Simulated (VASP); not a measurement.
Crystal: LuPd.

```
Lu Pd
1.0
     3.41500    0.00000    0.00000
     0.00000    3.41500    0.00000
     0.00000    0.00000    3.41500
Lu Pd
1 1
Direct
  0.00000 0.00000 0.00000
  0.50000 0.50000 0.50000
```

| Property | Result |
| --- | --- |
| Program | VASP 6.6.1 |
| Task | single point |
| Functional | PBEsol |
| Potentials or basis | VASP PAW PBE potentials, release 64 (Lu, Pd) |
| Cutoff | 900 eV |
| k mesh | 11 × 11 × 11 |
| Occupations | methfessel-paxton, width 0.05 eV |
| Spin | no spin polarisation |

On this cell: pressure -2.0 GPa; largest force zero by symmetry; band gap on the k mesh none (metal or under the smearing width).

The same run follows on a disturbed copy (grid = ENCUT=900 k=11x11x11 ISMEAR=1 SIGMA=0.05 PREC=Accurate EDIFF=1e-08 LREAL=False ADDGRID=False LASPH=True; atoms moved at random, drawn with an rms of 0.1 Å):

```
Lu Pd
1.0
     3.41500    0.00000    0.00000
     0.00000    3.41500    0.00000
     0.00000    0.00000    3.41500
Lu Pd
1 1
Direct
  0.99340 0.00942 0.98923
  0.49493 0.50961 0.46387
```

**Question.** What changes?

**Answer.** The energy (extrapolated to zero smearing) moves by +5.5 meV/atom; pressure -1.8 GPa; largest force 0.256 eV/Å; band gap on the k mesh none (metal or under the smearing width).

Forces on the atoms (eV/Å):
```
Lu   0.016  0.002 -0.256
Pd  -0.016 -0.002  0.256
```

Stress tensor (GPa, compression positive):
```
-1.86  0.00 -0.02
 0.00 -1.86  0.00
-0.02  0.00 -1.78
```

Caveats: the PAW data sets were made with another functional, which shifts forces and pressure a little.

Of two timed runs behind this (PBEsol single point; inputs of 2 atoms), the shorter needed 2.8 min of wall time and the longer 27 min, on one MPI rank of Intel Xeon Platinum 8375C (Ice Lake). Launch command: `mpirun -np 1 vasp_std > vasp.out`. The hosts were shared with other jobs.
